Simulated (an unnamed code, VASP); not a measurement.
## AlN (P6_3mc): VASP beside the unnamed code

One calculation is typed for both programs; each brings its own data sets. How far apart do they land? The cell is taken from a series of runs on this material, whose earlier steps may have relaxed, scaled, displaced or heated it; both programs get it as it stands.

Calculated with the unnamed code; plane waves, with VASP 6.6.1 beside it; PBEsol.

**1. Set-up**

It takes space group P6_3mc (No. 186, hexagonal). The conventional cell has a = 3.107 Å, b = 3.107 Å, c = 4.979 Å, α = 90.00°, β = 90.00°, γ = 120.00°. Nearest to Al lie 4 N at 1.89 to 1.90 Å. Nearest to N lie 4 Al at 1.89 to 1.90 Å. Farther neighbours and most contacts between anions are not listed.

Coordinates:

```cif
data_structure
_symmetry_space_group_name_H-M 'P6_3mc'
_symmetry_Int_Tables_number 186
_cell_length_a 3.1067
_cell_length_b 3.1067
_cell_length_c 4.9786
_cell_angle_alpha 90.000
_cell_angle_beta 90.000
_cell_angle_gamma 120.000
_cell_volume 41.61
loop_
_atom_site_label
_atom_site_type_symbol
_atom_site_symmetry_multiplicity
_atom_site_Wyckoff_symbol
_atom_site_fract_x
_atom_site_fract_y
_atom_site_fract_z
_atom_site_occupancy
Al1 Al 2 b 0.66667 0.33333 0.49920 1
N1 N 2 b 0.66667 0.33333 0.88080 1
```

**2. VASP: single point, PBEsol**

A single point takes one fixed geometry, so differences don't come from the geometry; what else differs is listed under the comparison.

Lines of VASP's logs that name or quote its potential files are left out.

The input, INCAR:

```
SYSTEM = AlN
PREC = Accurate
ENCUT = 520
EDIFF = 1E-06
NELM = 120
ISMEAR = -1
SIGMA = 0.01
LREAL = .FALSE.
ALGO = Normal
GGA = PS
NBANDS = 14
LORBIT = 11
LWAVE = .FALSE.
LCHARG = .FALSE.
ISIF = 2
LASPH = .TRUE.
GGA_COMPAT = .FALSE.
EFERMI = MIDGAP
```

The input, POSCAR:

```
AlN
1.0
    3.1066960609      0.0000000287      0.0000000000
   -1.5533480553      2.6904776963      0.0000000000
    0.0000000000      0.0000000000      4.9785603525
Al N
2 2
Direct
    0.6666666666      0.3333333332      0.4992045118
    0.3333333332      0.6666666666      0.9992045118
    0.6666666666      0.3333333332      0.8807954882
    0.3333333332      0.6666666666      0.3807954882
```

The input, KPOINTS:

```
Automatic mesh
0
Gamma
10 10 6
0 0 0
```

PAW data sets: Al and N (PBE family, release 64).

On the command line:

```bash
> mpirun -np 1 vasp_std
```

Numbers of over 12 decimals in the logs are rounded to 6 here.

The program printed:

```text
[banner, memory and clock lines left out]
running    1 mpi-ranks, on    1 nodes
 distrk:  each k-point on    1 cores,    1 groups
 distr:  one band on    1 cores,    1 groups

 POSCAR found type information on POSCAR AlN
 POSCAR found :  2 types and       4 ions
|                                                                             |
|               ----> ADVICE to this user running VASP <----                  |
|                                                                             |
|     You enforced a specific xc type in the INCAR file but a different       |
|     [... a line on the potential file left out ...]
|     I HOPE YOU KNOW WHAT YOU ARE DOING!                                     |
|                                                                             |

 LDA part: xc-table for (Slater+PW92), standard interpolation
 POSCAR, INCAR and KPOINTS ok, starting setup
 FFT: planning ... GRIDC
 FFT: planning ... GRID_SOFT
 FFT: planning ... GRID
 WAVECAR not read
 entering main loop
       N       E                     dE             d eps       ncg     rms          rms(c)
DAV:   1     0.436619502173E+02    0.43662E+02   -0.74531E+03  1576   0.102E+03
DAV:   2    -0.320371597201E+02   -0.75699E+02   -0.69290E+02  2204   0.203E+02
DAV:   3    -0.357538223481E+02   -0.37167E+01   -0.37041E+01  2126   0.473E+01
DAV:   4    -0.357793364472E+02   -0.25514E-01   -0.25510E-01  1754   0.452E+00
DAV:   5    -0.357796574188E+02   -0.32097E-03   -0.32096E-03  2108   0.514E-01    0.117E+01
DAV:   6    -0.313584994516E+02    0.44212E+01   -0.11956E+01  1976   0.256E+01    0.426E+00
DAV:   7    -0.313482939771E+02    0.10205E-01   -0.73500E-01  1772   0.592E+00    0.289E+00
DAV:   8    -0.313174008012E+02    0.30893E-01   -0.89084E-02  1868   0.268E+00    0.543E-01
DAV:   9    -0.313111354596E+02    0.62653E-02   -0.20794E-02  2102   0.106E+00    0.249E-01
DAV:  10    -0.313115172860E+02   -0.38183E-03   -0.16845E-03  1802   0.285E-01    0.161E-01
DAV:  11    -0.313114382078E+02    0.79078E-04   -0.14762E-04  2024   0.945E-02    0.345E-02
DAV:  12    -0.313114366922E+02    0.15156E-05   -0.61154E-06  1928   0.220E-02    0.472E-03
DAV:  13    -0.313114362782E+02    0.41400E-06   -0.27759E-06  1976   0.126E-02
   1 F= -.31311436E+02 E0= -.31311436E+02  d E =0.000000E+00
```

Parts of OUTCAR (step 2):

```text
ion  position               nearest neighbor table
   1  0.667  0.333  0.499-   4 1.89   4 1.89   4 1.89   3 1.90   2 3.07   2 3.07   2 3.07   2 3.07
                             2 3.07   2 3.07
   2  0.333  0.667  0.999-   3 1.89   3 1.89   3 1.89   4 1.90   1 3.07   1 3.07   1 3.07   1 3.07
                             1 3.07   1 3.07
   3  0.667  0.333  0.881-   2 1.89   2 1.89   2 1.89   1 1.90
   4  0.333  0.667  0.381-   1 1.89   1 1.89   1 1.89   2 1.90

  LATTYP: Found a hexagonal cell.
 ALAT       =     3.1066960609
 C/A-ratio  =     1.6025257234

 Subroutine GETGRP returns: Found 12 space group operations
 (whereof  6 operations were pure point group operations)

The static configuration has the point symmetry C_3v.
 The point group associated with its full space group is C_6v.

 Found     56 irreducible k-points:

   k-points           NKPTS =     56   k-points in BZ     NKDIM =     56   number of bands    NBANDS=     14

   dimension x,y,z NGX =    24 NGY =   24 NGZ =   40
   dimension x,y,z NGXF=    48 NGYF=   48 NGZF=   80

   ENCUT  =  520.0 eV  38.22 Ry    6.18 a.u.   5.78  5.78  9.26*2*pi/ulx,y,z

   NELECT =      16.0000    total number of electrons

 k-points in reciprocal lattice and weights: Automatic mesh
   0.00000000  0.00000000  0.00000000       0.002
   0.10000000  0.00000000  0.00000000       0.010
   0.20000000  0.00000000  0.00000000       0.010
   0.30000000  0.00000000  0.00000000       0.010
   0.40000000  0.00000000  0.00000000       0.010
   0.50000000  0.00000000  0.00000000       0.005
   0.10000000  0.10000000  0.00000000       0.010
   0.20000000  0.10000000  0.00000000       0.020
   0.30000000  0.10000000  0.00000000       0.020
[...]
0.40000000  0.20000000  0.50000000       0.010
   0.30000000  0.30000000  0.50000000       0.010

 average (electrostatic) potential at core
       1 -71.3155       2 -71.3155       3 -59.9603       4 -59.9603

 E-fermi :   8.1779

 k-point     1 :       0.0000    0.0000    0.0000
  band No.  band energies     occupation
    ...
      4       5.2309      2.00000
      5       5.2309      2.00000
      6       5.8827      2.00000
      7       5.8827      2.00000
      8       6.0933      2.00000
      9      10.2625      0.00000
     10      12.7093      0.00000
     11      16.6294      0.00000
     12      17.1749      0.00000
     13      17.1749      0.00000
    ...

 k-point     2 :       0.1000    0.0000    0.0000
  band No.  band energies     occupation
    ...
      4       4.6414      2.00000
      5       5.0647      2.00000
      6       5.3095      2.00000
      7       5.8623      2.00000
      8       6.0368      2.00000
      9      10.8395      0.00000
     10      13.2204      0.00000
     11      16.0898      0.00000
     12      16.3568      0.00000
     13      17.5448      0.00000
    ...

 k-point     3 :       0.2000    0.0000    0.0000
  band No.  band energies     occupation
    ...
      4       3.3153      2.00000
      5       4.1930      2.00000
      6       4.7048      2.00000
      7       5.7588      2.00000
      8       5.8314      2.00000
      9      11.8639      0.00000
     10      13.8540      0.00000
     11      14.6737      0.00000
     12      15.7762      0.00000
     13      17.9939      0.00000
    ...

  Total        0.3251633      0.3251633      0.2450132      0.0000000     -0.0000000     -0.0000000
  in kB       12.5193028     12.5193028      9.4333978      0.0000000     -0.0000000     -0.0000000
  external PRESSURE =      11.4906678 kB  Pullay stress =       0.0000000 kB

  energy-cutoff  :      520.00
  volume of cell :       41.61
      direct lattice vectors                 reciprocal lattice vectors
     3.106696061  0.000000029  0.000000000     0.321885365  0.185840606  0.000000000
    -1.553348055  2.690477696  0.000000000    -0.000000003  0.371681206  0.000000000
     0.000000000  0.000000000  4.978560352     0.000000000  0.000000000  0.200861279

 POSITION                                       TOTAL-FORCE (eV/Angst)
 -----------------------------------------------------------------------------------
      1.55335      0.89683      2.48532         0.000000     -0.000000     -0.012176
     -0.00000      1.79365      4.97460        -0.000000      0.000000     -0.012176
      1.55335      0.89683      4.38509         0.000000     -0.000000      0.012176
     -0.00000      1.79365      1.89581        -0.000000     -0.000000      0.012176
 -----------------------------------------------------------------------------------
    total drift:                                0.000000      0.000000     -0.000885

  FREE ENERGIE OF THE ION-ELECTRON SYSTEM (eV)
  ---------------------------------------------------
  free  energy   TOTEN  =       -31.3114362782 eV

  energy  without entropy=      -31.3114362782  energy(sigma->0) =      -31.31143628

 total charge
# of ion       s       p       d       tot
------------------------------------------
    1        0.370   0.444   0.000   0.814
    2        0.370   0.444   0.000   0.814
    3        1.218   2.631   0.000   3.848
    4        1.218   2.631   0.000   3.848
--------------------------------------------------
tot          3.174   6.150   0.000   9.325

[... 3 further parts left out ...]
```

The run ends at a pressure of 1.15 GPa, with forces up to 0.012 eV/Å.

**3. The unnamed code: single point, PBEsol**

The unnamed code runs on its default PAW (the set named soft_2) files.

The same cell, functional, mesh and smearing now go to the unnamed code.

The input, input.yaml:

```yaml
crystal:
  lattice:
    - [3.1066960609, 2.87e-08, 0.0]
    - [-1.5533480553, 2.6904776963, 0.0]
    - [0.0, 0.0, 4.9785603525]
  atoms:
    - { symbol: Al, position: [0.6667190643, 0.3332809371, 0.4993481752] }
    - { symbol: Al, position: [0.3332809357, 0.6667190643, 0.999348175] }
    - { symbol: "N", position: [0.6661366815, 0.3338633199, 0.8806518241] }
    - { symbol: "N", position: [0.3338633185, 0.6661366815, 0.3806518243] }
basis:
  ecutwfc: 420.0
  ecutrho_ratio: 4
  xc_grid: 2
  fft_grid_basis: typed
  precision: f64
hamiltonian:
  xc: pbesol
  pseudopotentials: { kind: paw }
scf:
  max_iter: 100
  self_checks: high
  occupations: { method: fermi_dirac, width: 0.01 }
kpoints:
  mp_grid: { grid: [10, 10, 6] }
  band_path: { path: [VBM, CBM], npoints: 1 }
checkpoint:
  write: "../edges.pbesol.run"
  compress: false
  write_wavefunctions: true
  write_every: 100000
```

On the command line:

```bash
> dft run input.yaml --threads 4 --pin off --max-ram 7536MiB --backend cpu --events-out ev --progress --plain --runs-dir out
```

The program printed:

```text
Engine: dft, aarch64-unknown-linux-gnu
Pseudopotentials: kind: paw
Pseudopotential: Al, paw, valence charge 3, recommended cutoff 420 eV (normal), Al.paw
Pseudopotential: N, paw, valence charge 5, recommended cutoff 420 eV (normal), N.paw
Functional definition: PBEsol
  exchange = pbesol_x
  correlation = pbesol_c
Crystal: 4 atoms, lattice volume = 41.613 Å³
Basis set: ecut = 420 eV, 809 PW (Γ), exchange–correlation on 48×48×72 points (8 copies of the dense FFT grid, shifted against one another)
Bands: 12, of which v1, the nominal top of the filled ones, is band 8 counted from 1 (7 counted from 0)
Symmetry: 4 space group operations
Space group: Cmc21 (ITA 36), of the structure as read, at distance tolerance 3.5e-5 Å
k-points: 124 of 600 (time reversal used)
Non-local potential: Al, projectors of the file, l = 0: 2, l = 1: 2, l = 2: 1
Non-local potential: N, projectors of the file, l = 0: 2, l = 1: 2, l = 2: 1
PAW form: soft (Blöchl's): semilocal exchange-correlation on the pseudo side does not see the compensation charge
PAW frozen core: Al, regenerated for the run's functional, and the local potential with it (the file was generated under x = pbe(κ = 0.804, μ = 0.219515), c = pbe(β = 0.066725))
PAW frozen core: N, regenerated for the run's functional, and the local potential with it (the file was generated under x = pbe(κ = 0.804, μ = 0.219515), c = pbe(β = 0.066725))
PAW one-centre angular grid: Al, 110 points (default); XC on 64 Gauss nodes
PAW one-centre angular grid: N, 110 points (default); XC on 64 Gauss nodes
Initial density: superposition of atomic densities (neutral atoms: chi_scale 0, normalization atom), corrected by the library's trained network
Initial wavefunctions: pseudopotential atomic-orbital guess
Functional: x = pbesol(κ = 0.804, μ = 0.123457), c = pbesol(β = 0.046)
SCF iter   1: F=—  HF=-1811.929543 eV  |F-HF|=—  |Δ(HF+E_count)|=         —  Δρ=1.04e-2  dr2=4.79e-2  ethr=1.77e-3  ⟨swp⟩=6.2  Hψ=10256  notcnv=0
preconditioner: auto → none  [insulator: Δε(μ)=4.077 eV  Ē_g=12.986 eV  σ=0.010 eV  W_gap=1.00  n_scr=2 (ndim 8)  ℏωp=23.0 eV  f_vac=0.000  D(μ)=0.00/eV (n_scr^D=0)  ε∞_Penn≈4.1]
SCF iter   2: F=—  HF=-1811.915901 eV  |F-HF|=—  |Δ(HF+E_count)|=   1.36e-2  Δρ=1.33e-3  dr2=7.90e-4  ethr=3.00e-4  ⟨swp⟩=3.0  Hψ=3740  notcnv=0
SCF iter   3: F=—  HF=-1811.915745 eV  |F-HF|=—  |Δ(HF+E_count)|=   1.57e-4  Δρ=4.85e-4  dr2=5.25e-5  ethr=4.94e-6  ⟨swp⟩=2.3  Hψ=2395  notcnv=0
SCF iter   4: F=—  HF=-1811.915593 eV  |F-HF|=—  |Δ(HF+E_count)|=   1.51e-4  Δρ=1.97e-5  dr2=6.05e-8  ethr=6.25e-10  ⟨swp⟩=2.9  Hψ=6367  notcnv=0
iter 5 did not close the SCF: its close was put off for the readings that it lacked (scf_convergence_deferred on its scf_iter line)
SCF iter   5: F=-1811.915593 eV  HF=-1811.915593 eV  |F-HF|=2.65e-10  |Δ(HF+E_count)|=   3.33e-8  Δρ=1.57e-6  dr2=3.60e-10  ethr=3.78e-10  ⟨swp⟩=2.1  Hψ=2450  notcnv=0
SCF iter   6: F=-1811.915593 eV  HF=-1811.915593 eV  |F-HF|=3.64e-12  |Δ(HF+E_count)|=  3.29e-10  Δρ=1.99e-7  dr2=1.09e-11  ethr=2.25e-12  ⟨swp⟩=1.0  Hψ=4535  notcnv=0
SCF 1 converged in 6 iterations: F = -1811.915593 eV  dr2 = 1.09e-11
  greatest PAW one-centre occupation: 0.786 electrons in one spin orbital (limit 2), on the N atom at site 3 (counted from 0), in its partial waves of l = 0
NSCF: frozen V_eff on 52 k-points
NSCF: frozen V_eff on 52 k-points
[...]
SCF converged after 6 iterations
Free energy (F): -1811.915593 eV
Harris-Foulkes:  -1811.915593 eV  (|F-HF|=3.64e-12)
Internal energy: -1811.915593 eV  (E = F + TS)
E sigma→0 (E₀):  -1811.915593 eV
Fermi energy:    9.163174 eV
--- Per-component energies (eV) ---
  E_band       = 29.285256
  E_kinetic    = 317.996182
  E_local      = -445.153351  (includes V_loc(G=0)·N_el)
  E_nonlocal   = 111.381153
  E_hartree    = 153.424403
  E_xc         = -201.527474
  E_vxc        = -215.114503  (∫ρ·V_xc dr)
  E_paw        = -1155.560202  (= ΣΔE_a)
  E_vpaw       = -46.673221  (= ΣTr[D̂ρ^β])
  E_aug_tail   = 0.000187  (compensation charges beyond the density's cutoff)
  E_ewald      = -592.570968
  E_core_change = 0.094476  (= ΣΔE_core)
  E_smearing   = -0.000000  (= −TS)
  E_closure    = 0.000000  (closes the sum)
  Σ components = -1811.915593   (vs F -1811.915593, Δ=0.00e0)
--- Band table (eV; the first three rows and the last of 124) ---
  k-point 0: bands = [... 4 lower, 6.2364, 6.8792, 6.8823, 7.0849, 11.2413, 13.6975, 17.6156, 18.1592]
  k-point 1: bands = [... 4 lower, 6.2777, 6.4747, 6.8325, 6.8365, 11.7388, 13.7642, 17.4412, 18.1295]
  k-point 2: bands = [... 4 lower, 6.3784, 6.3910, 6.7070, 6.7137, 12.6935, 13.8243, 17.1638, 18.1553]
  k-point 123: bands = [... 4 lower, 5.6197, 5.6197, 5.7127, 5.7127, 12.2780, 12.2780, 16.2589, 16.2589]
```

It took 3.7 s on 4 threads of Arm Neoverse V1, shared host; peak memory 0.36 GiB.

**4. Side by side**

Known differences besides the potentials themselves: the cutoff is 420 eV in the unnamed code and 520 eV in VASP; the unnamed code makes its cores anew for this functional, VASP keeps those of its PBE data sets. Total energies have different zeros and are not compared.

Compared:

```
              quantity  unnamed  VASP  difference
gap on the k mesh (eV)   4.156  4.169      -0.013
```

A gap on the mesh is an upper bound, since the band edges may lie between its points.

**5. Outcome**

```yaml
difference_in_gap_on_the_k_mesh_single_point_pbesol: -0.013 eV
```

What this shows: The difference in gap on the k mesh is -0.013 eV (single point, PBEsol), within the 0.08 eV picked in this series as the mark of a large difference. Such differences can come from data sets, numerical settings and the points named under the comparisons, not from the functional's error against experiment.

[Lines on the potential files, build, host, timing and source positions are cut from VASP's logs without a mark.]

[Logs are printed without paths, hosts, clocks, repeated set-up lines and the standing remarks that a program may print on its own settings, such as how far it seeks lower states.]

[Hosts, paths, dates, database ids (printed as entryN), source tags and the programs' standing remarks are cut or masked in the printed files.]

[VASP runs that did not converge can be left out without a line of their own.]
